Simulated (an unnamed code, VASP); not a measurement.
## TiO2: VASP beside the unnamed code

Wanted: the spread between two codes on one cell, functional and k mesh. Of the first pair: The structure shown is the start of the unnamed-code relaxation below; VASP solves that cell, so the two are compared at the walk's first step.

Method: plane waves, with VASP 6.6.1 beside it; PBEsol, DFT+U, in the unnamed code.

**1. Starting point**

The cell holds 96 atoms: 32 Ti and 64 O. Cell: a = 9.077 Å, b = 10.990 Å, c = 9.758 Å, α = 90.0°, β = 90.0°, γ = 90.0°. It derives from TiO2 (TiO2 (Pbcn)). Nearest the centre at fractional (0.500, 0.500, 0.750): O94 at 1.34 Å, O43 at 1.34 Å, Ti32 at 1.54 Å, Ti22 at 1.54 Å, O74 at 2.37 Å, O63 at 2.45 Å, O61 at 2.48 Å, O76 at 2.56 Å. The cell carries charge −1.

**2. The unnamed code: relaxation, PBEsol, DFT+U**

The unnamed code runs on its PAW soft_1 files.

The two programs are compared at the cell with which this relaxation starts, whose forces are those of its first step.

File input.yaml:

```yaml
crystal:
  lattice:
    - [9.07692266, 0.0, 0.0]
    - [0.0, 10.99029839, 0.0]
    - [0.0, 0.0, 9.75820543]
  atoms:
    - { symbol: Ti, position: [0.249779, 0.335394, 0.374836] }
    - { symbol: Ti, position: [-0.000223, 0.414063, 0.124871] }
[... 2 atom lines left out ...]
    - { symbol: O, position: [0.3638, 0.307033, 0.040434] }
[... 1 atom line left out ...]
    - { symbol: O, position: [0.38579, 0.442404, 0.290449] }
[... 3 atom lines left out ...]
    - { symbol: O, position: [0.385791, 0.057014, 0.040432] }
[... 1 atom line left out ...]
    - { symbol: Ti, position: [0.249797, 0.335374, 0.874848] }
[... 1 atom line left out ...]
    - { symbol: Ti, position: [0.249799, 0.164055, 0.624834] }
[... 1 atom line left out ...]
    - { symbol: O, position: [0.356504, 0.301487, 0.535934] }
    - { symbol: O, position: [0.113784, 0.442382, 0.959296] }
[... 2 atom lines left out ...]
    - { symbol: O, position: [0.363809, 0.192398, 0.790418] }
    - { symbol: O, position: [0.113781, 0.057018, 0.709239] }
    - { symbol: O, position: [0.385801, 0.057044, 0.540456] }
[... 3 atom lines left out ...]
    - { symbol: Ti, position: [0.249803, 0.66403, 0.124836] }
    - { symbol: Ti, position: [-0.000208, 0.585372, 0.374868] }
    - { symbol: O, position: [0.363755, 0.807053, 0.040454] }
[... 1 atom line left out ...]
    - { symbol: O, position: [0.385817, 0.942378, 0.290455] }
    - { symbol: O, position: [0.1358, 0.80702, 0.209253] }
    - { symbol: O, position: [0.363795, 0.692379, 0.290438] }
    - { symbol: O, position: [0.113784, 0.557023, 0.209275] }
    - { symbol: O, position: [0.385823, 0.557043, 0.040449] }
[... 5 atom lines left out ...]
    - { symbol: O, position: [0.363765, 0.807047, 0.540457] }
    - { symbol: O, position: [0.113773, 0.942403, 0.959268] }
    - { symbol: O, position: [0.385763, 0.942408, 0.790445] }
    - { symbol: O, position: [0.135778, 0.807008, 0.709275] }
    - { symbol: O, position: [0.363791, 0.692408, 0.790457] }
[... 3 atom lines left out ...]
    - { symbol: Ti, position: [0.749814, 0.335364, 0.374891] }
[... 5 atom lines left out ...]
    - { symbol: O, position: [0.885811, 0.442396, 0.290476] }
[... 1 atom line left out ...]
    - { symbol: O, position: [0.863804, 0.19241, 0.290435] }
[... 3 atom lines left out ...]
    - { symbol: Ti, position: [0.749804, 0.335356, 0.874873] }
    - { symbol: Ti, position: [0.499788, 0.414045, 0.624851], spin: 1.0 }
    - { symbol: Ti, position: [0.74979, 0.164048, 0.624854] }
    - { symbol: Ti, position: [0.499776, 0.085363, 0.87486] }
[... 1 atom line left out ...]
    - { symbol: O, position: [0.613795, 0.442397, 0.95928] }
[... 5 atom lines left out ...]
    - { symbol: O, position: [0.635785, 0.1924, 0.959281] }
    - { symbol: Ti, position: [0.749786, 0.835375, 0.374842] }
    - { symbol: Ti, position: [0.499774, 0.914064, 0.124856] }
    - { symbol: Ti, position: [0.749774, 0.66407, 0.124874] }
    - { symbol: Ti, position: [0.499782, 0.585362, 0.374872] }
[... 3 atom lines left out ...]
    - { symbol: O, position: [0.635776, 0.807011, 0.20927] }
[... 5 atom lines left out ...]
    - { symbol: Ti, position: [0.499795, 0.914059, 0.624866] }
    - { symbol: Ti, position: [0.74981, 0.664067, 0.624863] }
    - { symbol: Ti, position: [0.499806, 0.585373, 0.874847] }
[... 3 atom lines left out ...]
    - { symbol: O, position: [0.635792, 0.807033, 0.709285] }
    - { symbol: O, position: [0.863799, 0.692393, 0.790462] }
    - { symbol: O, position: [0.619276, 0.564055, 0.713362] }
    - { symbol: O, position: [0.885817, 0.557049, 0.540476] }
    - { symbol: O, position: [0.635814, 0.692403, 0.959252] }
total_charge: -1
basis:
  ecutwfc: 420
  xc_grid: 2
hamiltonian:
  xc: pbesol
  hubbard:
    sites: [{ species: Ti, l: d, u_eff: 4.5 }]
    projectors: ortho-atomic
  pseudopotentials: { kind: paw, paw: { folder: soft_1 }, xc_functional: pbe }
kpoints:
  mp_grid: { grid: [1, 1, 1] }
magnetization:
  spin_polarized: true
  initial_magnetization: 1
  spin_locking: { lock_magnetization: hard }
scf:
  occupations: { method: fermi_dirac, width: 0.01 }
  max_iter: 120
  lower_state_search: "off"
output:
  forces: true
relax:
  f_tol: 0.015
  max_steps: 70
  escape_saddle: false
checkpoint:
  write: "../A.relax.run"
  compress: false
  write_wavefunctions: true
  write_every: 100000
```

On the command line:

```console
> dft run input.yaml --threads 32 --pin off --max-ram 84787MiB --backend cuda --events-out ev --progress --plain --runs-dir out --max-vram 78GiB
```

Numbers of over 12 decimals in the logs are rounded to 6 here.

Output:

```text
Engine: dft, aarch64-unknown-linux-gnu
Pseudopotentials: kind: paw
Pseudopotential: Ti, paw, valence charge 12, recommended cutoff 420 eV (normal), soft_1/Ti.paw
Pseudopotential: O, paw, valence charge 6, recommended cutoff 420 eV (normal), soft_1/O.paw
Functional definition: PBEsol
  exchange = pbesol_x
  correlation = pbesol_c
[...]
Crystal: 96 atoms, lattice volume = 973.460 Å³
Basis set: ecut = 420 eV, 19055 PW (Γ), exchange–correlation on 128×150×144 points (8 copies of the dense FFT grid, shifted against one another)
Bands: 481, of which v1, the nominal top of the filled ones, is band 385 counted from 1 (384 counted from 0)
Symmetry: 1 space group operations
Space group: P1 (ITA 1), of the structure as read, at distance tolerance 9.9e-5 Å
Magnetic group: BNS 1.1 (UNI 1), of the structure as read, at distance tolerance 9.9e-5 Å
k-points: 1
Non-local potential: Ti, projectors of the file, l = 0: 3, l = 1: 2, l = 2: 3, l = 3: 1
Non-local potential: O, projectors of the file, l = 0: 2, l = 1: 2, l = 2: 1
PAW form: soft (Blöchl's): semilocal exchange-correlation on the pseudo side does not see the compensation charge
PAW frozen core: Ti, regenerated for the run's functional, and the local potential with it (the file was generated under x = pbe(κ = 0.804, μ = 0.219515), c = pbe(β = 0.066725))
PAW frozen core: O, regenerated for the run's functional, and the local potential with it (the file was generated under x = pbe(κ = 0.804, μ = 0.219515), c = pbe(β = 0.066725))
PAW one-centre angular grid: Ti, 590 points (default); XC on 64 Gauss nodes
PAW one-centre angular grid: O, 110 points (default); XC on 64 Gauss nodes
Initial density: superposition of atomic densities (chi_scale 0.1, normalization cell, long waves kept (reshape's long-wave potential 0.04 eV rms))
Starting moments: Σ|m| = 1 μB on 1 of 96 sites
Initial wavefunctions: pseudopotential atomic-orbital guess
[...]
Functional: x = pbesol(κ = 0.804, μ = 0.123457), c = pbesol(β = 0.046)
SCF iter   1: F=—  HF=-115070.027093 eV  |Δ(HF+E_count)|=         —  Δρ=4.52e-2 (↑4.51e-2 ↓4.52e-2)  dr2=8.19e1  dr2_m=1.20e-1  M=1.000 μB ∫|m|=1.237 μB  Hψ=3035
preconditioner: auto → Resta (q_TF=auto, 2.623 Å⁻¹)  ε∞=7.3  [insulator: Δε(μ)=0.026 eV  Ē_g=10.716 eV  σ=0.010 eV  W_gap=0.58  n_scr=282 (ndim 8)  ℏωp=27.0 eV  f_vac=0.000  D(μ)=33.24/eV (n_scr^D=260)  ε∞_Penn≈7.3]
spin=Collinear: Resta preconditioning applied to the charge; magnetization (m = ρ↑ − ρ↓) channel mixes plain (no charge-response kernel on spin).
SCF iter   2: F=—  HF=-115060.696906 eV  |Δ(HF+E_count)|=    9.33e0  Δρ=2.27e-2 (↑2.27e-2 ↓2.21e-2)  dr2=1.56e1  dr2_m=1.19e-1  M=1.000 μB ∫|m|=1.264 μB  Hψ=1635
[...]
SCF iter  33: F=-115062.662114 eV  HF=-115062.662114 eV  |Δ(HF+E_count)|=   5.52e-5  Δρ=5.05e-6 (↑5.05e-6 ↓3.56e-6)  dr2=4.63e-7  dr2_m=2.85e-8  M=1.000 μB ∫|m|=1.156 μB  Hψ=3352
SCF 1 converged in 33 iterations: F = -115062.662114 eV  dr2 = 4.63e-7
  greatest PAW one-centre occupation: 0.999 electrons in one spin orbital (limit 2), on the Ti atom at site 61 (counted from 0), in its partial waves of l = 0
relax step   1: F+E_penalty+E_count = -115062.66211351 eV  Δ(F+E_penalty+E_count) = +0.000e0 eV  max|allowed force component| = 7.842e-1 eV/Å  Δτ_max = 0.0000 Å  (33 SCF iters, dr2 threshold 5.63e-6 eV, accepted)
[... from here on, the SCF cycles and remarks between the steps are left out ...]
relax step   2: F+E_penalty+E_count = -115062.81190845 eV  Δ(F+E_penalty+E_count) = -1.498e-1 eV  max|allowed force component| = 3.681e-1 eV/Å  Δτ_max = 0.0361 Å  (14 SCF iters, dr2 threshold 3.84e-5 eV, accepted)
relax step   3: F+E_penalty+E_count = -115062.83774531 eV  Δ(F+E_penalty+E_count) = -2.584e-2 eV  max|allowed force component| = 1.759e-1 eV/Å  Δτ_max = 0.0190 Å  (24 SCF iters, dr2 threshold 8.47e-6 eV, accepted)
relax step   4: F+E_penalty+E_count = -115062.84520336 eV  Δ(F+E_penalty+E_count) = -7.458e-3 eV  max|allowed force component| = 1.603e-1 eV/Å  Δτ_max = 0.0083 Å  (57 SCF iters, dr2 threshold 6.82e-6 eV, accepted)
relax step   5: F+E_penalty+E_count = -115062.84989039 eV  Δ(F+E_penalty+E_count) = -4.687e-3 eV  max|allowed force component| = 1.789e-1 eV/Å  Δτ_max = 0.0238 Å  (29 SCF iters, dr2 threshold 5.87e-6 eV, accepted)
relax step   6: F+E_penalty+E_count = -115062.85536296 eV  Δ(F+E_penalty+E_count) = -5.473e-3 eV  max|allowed force component| = 1.178e-1 eV/Å  Δτ_max = 0.0078 Å  (4 SCF iters, dr2 threshold 2.66e-5 eV, accepted)
relax step   7: F+E_penalty+E_count = -115062.70997066 eV  Δ(F+E_penalty+E_count) = +1.454e-1 eV  max|allowed force component| = 8.246e-1 eV/Å  Δτ_max = 0.1220 Å  (20 SCF iters, dr2 threshold 6.02e-6 eV, rejected (line search))
relax step   8: F+E_penalty+E_count = -115062.86160242 eV  Δ(F+E_penalty+E_count) = -6.239e-3 eV  max|allowed force component| = 3.801e-2 eV/Å  Δτ_max = 0.0192 Å  (30 SCF iters, accepted)
relax step   9: F+E_penalty+E_count = -115062.86199242 eV  Δ(F+E_penalty+E_count) = -3.900e-4 eV  max|allowed force component| = 1.556e-2 eV/Å  Δτ_max = 0.0055 Å  (18 SCF iters, accepted)
relax step  10: F+E_penalty+E_count = -115062.86208404 eV  Δ(F+E_penalty+E_count) = -9.162e-5 eV  max|allowed force component| = 6.825e-3 eV/Å  Δτ_max = 0.0012 Å  (11 SCF iters, accepted)
[...]
NSCF: frozen V_eff on 1 k-points
the band table was solved once a step of the walk had ended and its energy, with any forces and stress, was formed, with the checks that follow a solve (3220 applications of the Hamiltonian). They found nothing against the state; the energy, forces and stress were not computed again (output.eigenvalues in the input reference)
SCF converged after 11 iterations
Stability checked in part: among states of this total moment the steps that led to this state did not find it unstable. No probe was made; neither looks for a lower state of another moment (fixed_total_moment; see scf.lower_state_search)
Magnetization: 1.0000 μB (385.0000 up, 384.0000 down)
Absolute magnetization: 1.1644 μB (∫|ρ↑−ρ↓|, with the PAW one-centre terms)
Spin contamination: 0.0045 ħ² per cell (⟨S²⟩ above its minimum at these occupations)
Per-site moments (μB) at R_I (Å): [(0.00026274, 0.782115), (0.000724302, 0.776335), (0.000119617, 0.780090), (0.00171391, 0.775839), (-0.000252451, 0.779192), (-2.6044738213887693e-5, 0.782115), (-6.4534414452404915e-6, 0.782266), (-0.000212107, 0.780005), (-0.000165211
Free energy (F): -115062.862084 eV
Harris-Foulkes:  -115062.862084 eV  (|F-HF|=1.16e-10)
Internal energy: -115062.862084 eV  (E = F + TS)
E sigma→0 (E₀):  -115062.862084 eV
Fermi energy:    11.641594 (↑ 11.645005, ↓ 10.919651) eV
--- Per-component energies (eV) ---
  E_band       = -5997.936068
  E_kinetic    = 19712.984653
  E_local      = -49172.075918  (includes V_loc(G=0)·N_el)
  E_nonlocal   = 5203.462752
  E_hartree    = 18432.748192
  E_xc         = -8260.112121
  E_vxc        = -10508.552354  (∫ρ·V_xc dr)
  E_hubbard    = 114.207520  (on-site DFT+U / exact-exchange correction)
  E_vhub       = 77.838948  (the Hubbard potential's part of the band-sum identity)
  E_paw        = -42505.930416  (= ΣΔE_a)
  E_vpaw       = -8177.137346  (= ΣTr[D̂ρ^β])
  E_aug_tail   = 0.047624  (compensation charges beyond the density's cutoff)
  E_ewald      = -58594.913102
  E_core_change = 6.718731  (= ΣΔE_core)
  E_smearing   = -0.000000  (= −TS)
  E_closure    = -0.000000  (closes the sum)
  E_deformation_potential = -19.303685  (in the stress; not in F)
  Σ components = -115062.862084   (vs F -115062.862084, Δ=0.00e0)
--- Forces (eV/Å), atoms counted from 1 ---
  atom   1  Ti     0.00462763    -0.00166952     0.00396284
  atom   2  Ti    -0.00375518     0.00181124    -0.00260911
  atom   3  Ti     0.00284618    -0.00275948    -0.00211850
  atom   4  Ti     0.00449614     0.00081023    -0.00178051
  atom   5  O     -0.00137162    -0.00104457    -0.00039514
  atom   6  O     -0.00156330     0.00198033     0.00091804
  [... 90 more lines of this table ...]
  max |Σ_I F_I| component: 1.09e-5 eV/Å
--- Band table (eV) ---
  k-point 0 ↑: bands = ["-47.9707", "-47.9603", "-47.9566", "-47.9561", "-47.9535", "-47.9525", "-47.9506", "-47.9498", "-47.9484", "-47.9446", "-47.9443", "-47.9433", "-47.9386", "-47.9362", "-47.933
  k-point 0 ↓: bands = ["-47.9703", "-47.9599", "-47.9564", "-47.9558", "-47.9532", "-47.9521", "-47.9503", "-47.9494", "-47.9481", "-47.9442", "-47.9429", "-47.9417", "-47.9372", "-47.9347", "-47.932
Occupation matrices written to <dir>
--- Relaxed structure (10 steps of the walk, 9 accepted, 0 SCFs on fresh bases) ---
  F+E_penalty+E_count = -115062.86208404 eV   max|allowed force component| = 6.825e-3 eV/Å
  atoms:
    - { symbol: Ti, position: [0.249970, 0.335150, 0.375497] }
    - { symbol: Ti, position: [-0.000667902, 0.412862, 0.124571] }
    - { symbol: Ti, position: [0.248969, 0.163812, 0.125284] }
    - { symbol: Ti, position: [-0.00191947, 0.084926, 0.375620] }
    - { symbol: O, position: [0.363956, 0.306676, 0.041765] }
    - { symbol: O, position: [0.113642, 0.442685, 0.459188] }
  [... 90 more lines of this table ...]
```

Run time: 23 s. Hardware: 1 × NVIDIA GB200 (shared by up to 2 runs) with 32 threads of Arm Neoverse V2, shared host; peak memory 1.6 GiB.

In the SCF lines HF is the Harris–Foulkes energy and dr2 the Hartree energy of the density residual, in eV; the loop may stop once dr2 is under the threshold and the program's other checks hold. Hψ counts applications of the Hamiltonian.

(Part 1 of 2 ends here.)

[Lines on the potential files, build, host, timing and source positions are cut from VASP's logs without a mark.]

[Logs are printed without paths, hosts, clocks, repeated set-up lines and the standing remarks that a program may print on its own settings, such as how far it seeks lower states.]

[Hosts, paths, dates, database ids (printed as entryN), source tags and the programs' standing remarks are cut or masked in the printed files.]

[VASP runs that did not converge can be left out without a line of their own.]
